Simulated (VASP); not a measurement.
Mo4F23 (a cell with a defect), 27 atoms in the cell. The cell holds a defect, 27 atoms: a = 9.559 Å, b = 8.668 Å, c = 5.015 Å, α = 90.00°, β = 90.00°, γ = 90.00°. 

* Program: VASP 6.6.1
* Task: single point
* Functional: PBE
* Potentials or basis: VASP PAW PBE potentials, release 64 (Mo_sv, F)
* Cutoff: 520 eV
* k mesh: 1 × 1 × 2
* Occupations: fermi-dirac, width 0.05 eV
* Spin: no spin polarisation
* Dipole correction: no
* Charge: 1
* Further INCAR settings: LREAL = Auto; ALGO = Normal; EDIFF = 1e-06; NBANDS = 128; NELECT = 216.0

Potentials or basis: VASP PAW PBE potentials, release 64 (Mo_sv, F).

Run with:

```sh
$ cat potpaw_PBE.64/Mo_sv/POTCAR potpaw_PBE.64/F/POTCAR > POTCAR
$ mpirun -np 1 vasp_std > vasp.out
```

Hardware: 1 thread of Intel(R) Xeon(R) Platinum 8488C (Sapphire Rapids), on a shared host.

Task: How long does it take, and how much memory?

Result: Run time: 2.1 min on 1 thread of Intel(R) Xeon(R) Platinum 8488C (Sapphire Rapids) (shared host), peak memory 0.43 GiB. Counts: scf iterations 19, k points 2.
